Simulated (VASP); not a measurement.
## Dynamics of ZnGaBiSe4 at finite temperature

How do the atoms of ZnGaBiSe4 move at these temperatures? The cell is invented: it takes the structure of a Materials Project entry for ZnGa2Se4 (space group 82 there), with some of its atoms replaced by other elements, volume scaled by an estimate. It may not be a known or stable phase.

Main program and level: VASP 6.6.1; PBE; plane waves and PAW (Bi, Se, Ga, Zn); invented cell.

Most raw output is cut from this account.

### 1. Set-up

It takes space group I-4 (No. 82, tetragonal). Conventional cell: a = 5.678 Å, b = 5.678 Å, c = 11.183 Å, α = 90.00°, β = 90.00°, γ = 90.00°. Bi has 4 Se at 2.47 Å nearest. Nearest to Se lie 1 Bi at 2.47 Å and 1 Ga at 2.47 Å and 1 Zn at 2.52 Å. Ga has 4 Se at 2.47 Å nearest. Nearest to Zn lie 4 Se at 2.52 Å. It derives from ZnGa2Se4. It takes the structure of a Materials Project entry for ZnGa2Se4 (space group 82 there), with some of its atoms replaced by other elements, volume scaled by an estimate. Farther neighbours and most contacts between anions are not listed.

Coordinates:

```cif
data_structure
_symmetry_space_group_name_H-M 'P 1'
_symmetry_Int_Tables_number 1
_cell_length_a 6.8838
_cell_length_b 6.8838
_cell_length_c 6.8838
_cell_angle_alpha 131.284
_cell_angle_beta 131.284
_cell_angle_gamma 71.362
_cell_volume 180.29
loop_
_atom_site_label
_atom_site_type_symbol
_atom_site_fract_x
_atom_site_fract_y
_atom_site_fract_z
_atom_site_occupancy
Bi1 Bi 0.00000 0.00000 0.00000 1
Se2 Se 0.63212 0.12506 0.02155 1
Se3 Se 0.87494 0.89649 0.50707 1
Se4 Se 0.10351 0.61057 0.97845 1
Se5 Se 0.38943 0.36788 0.49293 1
Ga6 Ga 0.25000 0.75000 0.50000 1
Zn7 Zn 0.50000 0.50000 0.00000 1
```

### 2. Relax the host

First cell and atoms are relaxed at a raised cutoff, so that later runs start from this functional's own cell.

The input, INCAR:

```
SYSTEM = ZnGaBiSe4
PREC = Accurate
ENCUT = 360
EDIFF = 1E-06
NELM = 120
ISMEAR = 0
SIGMA = 0.1
LREAL = .FALSE.
ALGO = Normal
GGA = PE
NBANDS = 29
LORBIT = 11
LWAVE = .FALSE.
LCHARG = .FALSE.
KPAR = 4
IBRION = 2
NSW = 40
ISIF = 3
EDIFFG = -0.02
POTIM = 0.4
```

The input, POSCAR:

```
ZnGaBiSe4
1.0
   -2.8391190000      2.8391190000      5.5915900000
    2.8391190000     -2.8391190000      5.5915900000
    2.8391190000      2.8391190000     -5.5915900000
Bi Se Ga Zn
1 4 1 1
Direct
    0.0000000000      0.0000000000      0.0000000000
    0.6321246200      0.1250571800      0.0215517100
    0.8749428200      0.8964945300      0.5070674400
    0.1035054700      0.6105729100      0.9784482900
    0.3894270900      0.3678753800      0.4929325600
    0.2500000000      0.7500000000      0.5000000000
    0.5000000000      0.5000000000      0.0000000000
```

The input, KPOINTS:

```
Automatic mesh
0
Gamma
5 5 5
0 0 0
```

PAW data sets: Bi, Se, Ga and Zn (PBE family, release 64).

Started as:

```bash
> mpirun -np 4 vasp_std
```

Run time: 4.2 min. Hardware: 4 MPI ranks of Intel Xeon 6975P-C (Granite Rapids), shared host; peak memory 1.6 GiB; 15 min of CPU time.

The gap is read on the k-mesh alone, so it is an upper bound where the band edges lie off the mesh. After so large a change of volume the plane waves of the start cell no longer fit, so the final stress carries a basis-set error. The data sets Bi and Ga keep the semicore shell frozen, which is cheaper and a little less accurate. The run keeps the 4 symmetry operations of its start, so it cannot find a distortion of lower symmetry.

Step by step:

| step | energy less that of the first step (eV) | largest force (eV/Å) | pressure (GPa) | volume (Å³) |
| --- | --- | --- | --- | --- |
| 1 | 0.0000 | 4.5558 | 13.72 | 180.29 |
| 2 | -2.2982 | 0.8613 | -4.23 | 230.34 |
| 3 | -2.4473 | 1.1190 | -1.95 | 217.85 |
| 4 | -2.6940 | 0.8118 | -1.07 | 211.43 |
| 5 | -2.8632 | 0.2557 | 1.39 | 199.74 |
| 6 | -2.8660 | 0.2848 | 1.04 | 201.08 |
| 7 | -2.9067 | 0.1130 | 0.01 | 204.77 |
| 8 | -2.9093 | 0.1430 | -0.33 | 206.04 |
| 9 | -2.9238 | 0.1212 | -0.07 | 205.29 |
| 10 | -2.9321 | 0.1590 | 0.23 | 204.30 |
| 11 | -2.9325 | 0.1777 | 0.29 | 204.05 |
| 12 | -2.9442 | 0.1542 | 0.00 | 205.73 |
| 13 | -2.9507 | 0.1390 | -0.33 | 207.67 |
| 14 | -2.9558 | 0.0312 | 0.35 | 205.82 |
| 15 | -2.9564 | 0.0198 | 0.17 | 206.28 |
| 16 | -2.9572 | 0.0286 | 0.01 | 207.23 |
| 17 | -2.9572 | 0.0252 | 0.04 | 207.15 |
| 18 | -2.9572 | 0.0262 | 0.03 | 207.17 |
| 19 | -2.9574 | 0.0167 | -0.04 | 207.46 |

| conventional cell, symmetrised | before | after | change |
| --- | --- | --- | --- |
| a (Å) | 5.678 | 6.152 | +8.3 % |
| b (Å) | 5.678 | 6.152 | +8.3 % |
| c (Å) | 11.183 | 10.964 | -2.0 % |
| volume (Å³/atom) | 25.76 | 29.64 | +15.1 % |

The atoms that moved most (Å, as changes of fractional coordinates times the final cell):

| atom | dx | dy | dz | length |
| --- | --- | --- | --- | --- |
| Se2 | 0.090 | -0.267 | -0.112 | 0.303 |
| Se3 | -0.267 | -0.090 | 0.112 | 0.303 |
| Se4 | -0.090 | 0.267 | -0.112 | 0.303 |
| Se5 | 0.267 | 0.090 | 0.112 | 0.303 |

Final coordinates:

```cif
data_structure
_symmetry_space_group_name_H-M 'P 1'
_symmetry_Int_Tables_number 1
_cell_length_a 6.9982
_cell_length_b 6.9982
_cell_length_c 6.9982
_cell_angle_alpha 127.855
_cell_angle_beta 127.855
_cell_angle_gamma 76.861
_cell_volume 207.46
loop_
_atom_site_label
_atom_site_type_symbol
_atom_site_fract_x
_atom_site_fract_y
_atom_site_fract_z
_atom_site_occupancy
Bi1 Bi 0.00000 0.00000 0.00000 1
Se2 Se 0.57850 0.12952 0.99275 1
Se3 Se 0.87048 0.86323 0.44898 1
Se4 Se 0.13677 0.58575 0.00725 1
Se5 Se 0.41425 0.42150 0.55102 1
Ga6 Ga 0.25000 0.75000 0.50000 1
Zn7 Zn 0.50000 0.50000 0.00000 1
```

Numbers from this step:

```yaml
electronic_cycles: 150
electrons: 44
free_energy_toten: -25.17 eV
fermi_energy: 2.200 eV
labelled_metallic_from_the_levels_on_this_mesh: no
gap_on_the_k_mesh: 1.121 eV
least_direct_gap_on_the_k_mesh: 1.783 eV
```

The run ended after 19 ionic steps, 2.957 eV below its first step, once forces and stress met EDIFFG = -0.02.

### 3. Molecular dynamics

System of this step: ZnGaBiSe4. The structure is tetragonal, space group I-4 (No. 82). The conventional cell has a = 6.152 Å, b = 6.152 Å, c = 10.964 Å, α = 90.00°, β = 90.00°, γ = 90.00°. Nearest to Bi lie 4 Se at 2.86 Å. Nearest to Se lie 1 Ga at 2.46 Å and 1 Zn at 2.50 Å and 1 Bi at 2.86 Å. Nearest to Ga lie 4 Se at 2.46 Å. Zn has 4 Se at 2.50 Å nearest. it takes the structure of a Materials Project entry for ZnGa2Se4 (space group 82 there), with some of its atoms replaced by other elements, volume scaled by an estimate. Farther neighbours and most contacts between anions are not listed.

Few k-points, a looser threshold and, at fixed cell, a modest cutoff make many steps affordable, at some cost in the accuracy of forces and more in that of pressure. The electronic smearing is set to the highest ionic temperature of the stage, and to no less than 300 K.

The input, INCAR:

```
SYSTEM = ZnGaBiSe4
PREC = Normal
ENCUT = 240
EDIFF = 1E-04
NELM = 120
ISMEAR = -1
SIGMA = 0.1206
LREAL = Auto
ALGO = VeryFast
GGA = PE
LWAVE = .FALSE.
LCHARG = .FALSE.
NCORE = 4
IBRION = 0
NSW = 250
POTIM = 2
TEBEG = 1400
TEEND = 1400
ISYM = 0
ISIF = 2
NELMIN = 4
MAXMIX = 40
NBLOCK = 1
RANDOM_SEED = 738593 0 0
NWRITE = 1
MDALGO = 1
ANDERSEN_PROB = 0
```

The input, POSCAR:

```
ZnGaBiSe4
1.0
    0.0000000000      0.0000000000     10.9643258404
    6.1515888920     -6.1515888766      0.0000000000
    6.1515888766      6.1515888920    -10.9643258404
Bi Se Ga Zn
4 16 4 4
Direct
    0.0000000000      0.0000000000      0.0000000000
    0.0000000000      0.0000000000      0.5000000000
    0.5000000000      0.5000000000      0.0000000000
    0.5000000000      0.5000000000      0.5000000000
    0.3540089494      0.7755122695      0.4963752615
    0.3540089494      0.7755122695      0.9963752614
    0.8540089494      0.2755122695      0.4963752614
    0.8540089494      0.2755122695      0.9963752615
    0.8668540425      0.9963752614      0.2244877305
    0.8668540425      0.9963752614      0.7244877305
    0.3668540425      0.4963752614      0.2244877305
    0.3668540425      0.4963752614      0.7244877305
    0.3612584266      0.2244877304      0.0036247386
    0.3612584266      0.2244877304      0.5036247386
    0.8612584266      0.7244877304      0.0036247386
    0.8612584266      0.7244877304      0.5036247386
    0.4178785816      0.0036247385      0.2755122695
    0.4178785816      0.0036247385      0.7755122695
    0.9178785816      0.5036247386      0.2755122695
    0.9178785816      0.5036247386      0.7755122695
    0.5000000000      0.2500000000      0.2500000000
    0.5000000000      0.2500000000      0.7500000000
    0.0000000000      0.7500000000      0.2500000000
    0.0000000000      0.7500000000      0.7500000000
    0.5000000000      0.0000000000      0.0000000000
    0.5000000000      0.0000000000      0.5000000000
    0.0000000000      0.5000000000      0.0000000000
    0.0000000000      0.5000000000      0.5000000000
```

The input, KPOINTS:

```
Automatic mesh
0
Gamma
1 1 1
0 0 0
```

Started as:

```bash
> mpirun -np 4 vasp_gam
```

Elapsed: 5.6 min, on 4 MPI ranks; peak memory 0.7 GiB.

Rows from the run:

| time (fs) | T (K) | potential (meV/atom) | conserved (meV/atom) |
| --- | --- | --- | --- |
| 2.0 | 1400 | 0.0 | 0.00 |
| 36.0 | 641 | 94.7 | 0.14 |
| 68.0 | 732 | 83.3 | 0.08 |
| 102.0 | 608 | 98.8 | 0.10 |
| 134.0 | 663 | 91.9 | 0.07 |
| 168.0 | 587 | 101.4 | 0.06 |
| 202.0 | 621 | 97.1 | 0.03 |
| 234.0 | 736 | 82.8 | 0.03 |
| 268.0 | 606 | 99.0 | 0.06 |
| 300.0 | 589 | 101.1 | 0.06 |
| 334.0 | 678 | 90.0 | 0.04 |
| 368.0 | 694 | 88.1 | 0.03 |
| 400.0 | 761 | 79.7 | 0.03 |
| 434.0 | 828 | 71.3 | 0.00 |
| 466.0 | 698 | 87.5 | 0.01 |
| 500.0 | 829 | 71.2 | -0.02 |

Mean square displacement at the end: Bi 0.33 Å², Se 0.27 Å², Ga 0.22 Å², Zn 0.23 Å².

Positions (Å) and forces (eV/Å) at 500.0 fs:

```xyz
28
Lattice="0.000 0.000 10.964 6.152 -6.152 0.000 6.152 6.152 -10.964" Properties=species:S:1:pos:R:3:forces:R:3 pbc="T T T"
Bi    0.166    0.005   10.734   -0.379   -0.273    0.555
Bi    3.511    3.010   -4.640   -1.600   -1.095    0.114
Bi    2.904   -2.857    5.195    0.466   -0.527   -0.210
Bi    5.739   -0.052   -0.041   -0.269    0.462    0.337
Se    7.453   -1.277   -1.710    0.402   -1.033   -0.244
Se   10.688    1.327   -7.150   -0.356   -0.133   -0.310
Se    4.791    1.452    4.452    0.993   -0.797   -0.450
Se    7.906    4.184   -1.523    0.701   -0.184    0.559
Se    7.253   -4.875    7.131    0.432    0.592    0.838
Se   10.291   -1.467    0.986    0.160    0.165    0.549
Se    4.496   -1.855    1.715   -0.316    0.695    0.435
Se    7.831    1.281   -4.254   -0.576    0.625   -0.008
Se    1.311   -0.892    3.745    0.564    0.331   -0.423
Se    4.479    2.115   -2.201    0.235   -0.748    0.702
Se    4.489   -4.289    9.807    0.193   -0.252   -0.240
Se    7.879   -1.920    4.463    0.056    0.348   -0.794
Se    2.226    1.675    1.161   -0.327   -0.268   -0.010
Se    5.180    4.916   -3.788    0.517    1.591   -0.681
Se    4.622   -1.589    7.049    0.372    0.134   -0.579
Se    7.525    1.291    1.759   -0.136    0.227   -0.195
Ga    3.428    0.306    2.841   -0.884   -0.864   -0.217
Ga    6.566    3.089   -3.199    0.224   -0.858    0.822
Ga    6.057   -3.158   -2.569   -0.395    0.452   -0.846
Ga    8.969   -0.270    3.045    0.674   -0.125   -0.970
Zn    6.023   -5.950    5.343   -0.124    0.013   -0.001
Zn    9.032   -2.955   -0.550    0.601    0.703   -0.048
Zn    8.998    2.880    0.240   -0.333    0.138    0.365
Zn    6.214   -0.524    5.243   -0.853    0.712    0.881
```

Numbers from this step:

```
electronic cycles                          : 1018
electrons                                  : 176
mean temperature over the second half      : 702.2 K
mean potential energy over the second half : -3.463 eV/atom
drift of conserved energy                  : -0.3387 meV/atom/ps
```

The pair distribution g(r) has structure finer than the step of the table below, so its rows give means over 0.25 Å, whole bins alone (the curve runs from 0.0429 to 5.96 Å). Peaks (Å: height): Se-Se 3.986: 3.35; Se-Bi 2.786: 6.83, 5.014: 2.17; Se-Ga 2.443: 10.8, 5.014: 2.56; Bi-Bi 5.614: 4.01, 5.871: 1.48; Bi-Ga 3.729: 4.22, 3.986: 4.83, 4.500: 5.57.

Second half of the stage. Pair distribution g(r) against r; means over each step:

| r (Å) | Se-Se | Se-Bi | Se-Ga | Bi-Bi | Bi-Ga | Ga-Ga |
| --- | --- | --- | --- | --- | --- | --- |
| 1.75 | 0 | 0 | 0 | 0 | 0 | 0 |
| 2.00 | 0 | 0 | 0.0118 | 0 | 0 | 0 |
| 2.25 | 0 | 0 | 2.92 | 0 | 0 | 0 |
| 2.50 | 0 | 0.226 | 7.17 | 0 | 0 | 0 |
| 2.75 | 0 | 4.33 | 0.803 | 0 | 0 | 0 |
| 3.00 | 0 | 3.32 | 0.0450 | 0 | 0 | 0 |
| 3.25 | 0.275 | 0.267 | 0 | 0 | 0.118 | 0 |
| 3.50 | 0.678 | 0.116 | 0 | 0 | 1.16 | 0 |
| 3.75 | 1.96 | 0.339 | 0 | 0 | 2.95 | 0 |
| 4.00 | 2.79 | 0.822 | 0.0157 | 0 | 3.44 | 0 |
| 4.25 | 2.45 | 0.974 | 0.273 | 0 | 3.92 | 0 |
| 4.50 | 1.41 | 1.17 | 1.27 | 0 | 3.72 | 0 |
| 4.75 | 0.994 | 1.31 | 2.02 | 0 | 0.266 | 0 |
| 5.00 | 0.801 | 1.70 | 2.17 | 0 | 0.00686 | 0 |
| 5.25 | 0.522 | 1.24 | 1.22 | 0 | 0 | 0 |
| 5.50 | 0.326 | 0.776 | 0.643 | 0.885 | 0 | 0.428 |
| 5.75 | 0.475 | 0.318 | 0.443 | 1.74 | 0 | 1.36 |

Beyond half the shortest lattice vector, 4.3 Å, g(r) counts periodic images.

From every step, with the plain mean of all displacements taken off; figures from the saved frames alone differ a little. Mean square displacement against time:

| time (fs) | Bi (Å²) | Se (Å²) | Ga (Å²) | Zn (Å²) |
| --- | --- | --- | --- | --- |
| 25 | 0.0098 | 0.0215 | 0.0379 | 0.0117 |
| 50 | 0.0326 | 0.0584 | 0.0646 | 0.0242 |
| 75 | 0.0575 | 0.0955 | 0.0809 | 0.0442 |
| 100 | 0.0798 | 0.135 | 0.0801 | 0.0846 |
| 125 | 0.100 | 0.171 | 0.0614 | 0.129 |
| 150 | 0.120 | 0.201 | 0.0527 | 0.167 |
| 175 | 0.141 | 0.225 | 0.0551 | 0.188 |
| 200 | 0.162 | 0.241 | 0.0459 | 0.179 |
| 225 | 0.184 | 0.246 | 0.0390 | 0.169 |
| 250 | 0.204 | 0.240 | 0.0589 | 0.21 |
| 275 | 0.214 | 0.229 | 0.0966 | 0.296 |
| 300 | 0.215 | 0.224 | 0.0932 | 0.378 |
| 325 | 0.216 | 0.229 | 0.0733 | 0.418 |
| 350 | 0.223 | 0.234 | 0.0767 | 0.440 |
| 375 | 0.237 | 0.234 | 0.0771 | 0.457 |
| 400 | 0.257 | 0.241 | 0.08 | 0.423 |
| 425 | 0.284 | 0.259 | 0.0900 | 0.350 |
| 450 | 0.314 | 0.277 | 0.128 | 0.284 |
| 475 | 0.332 | 0.279 | 0.184 | 0.238 |

### 4. What came out

| Property | Result |
| --- | --- |
| stage 1 (nve, from 1400 K) | mean temperature over the second half 702 K |

What this shows: Over the second half of the last stage the temperature averages 702 K (no thermostat; its first frame stands at 1400 K). The stage lasts 498 fs, and over its second half the mean square displacements average 0.26 Å² for Bi, 0.25 Å² for Se, 0.10 Å² for Ga and 0.35 Å² for Zn. In the last stage some displacements still grow at the end, so the places and amplitudes are not settled. The run is short and the cell small, so averages carry sampling noise and a crystal can overheat past its melting point. Pair distances beyond half the cell's width count periodic images.

[Lines on the potential files, build, host, timing and source positions are cut from VASP's logs without a mark.]

[Logs are printed without paths, hosts, clocks, repeated set-up lines and the standing remarks that a program may print on its own settings, such as how far it seeks lower states.]

[Hosts, paths, dates, database ids (printed as entryN), source tags and the programs' standing remarks are cut or masked in the printed files.]

[Runs that stopped without an error message from VASP are left out.]
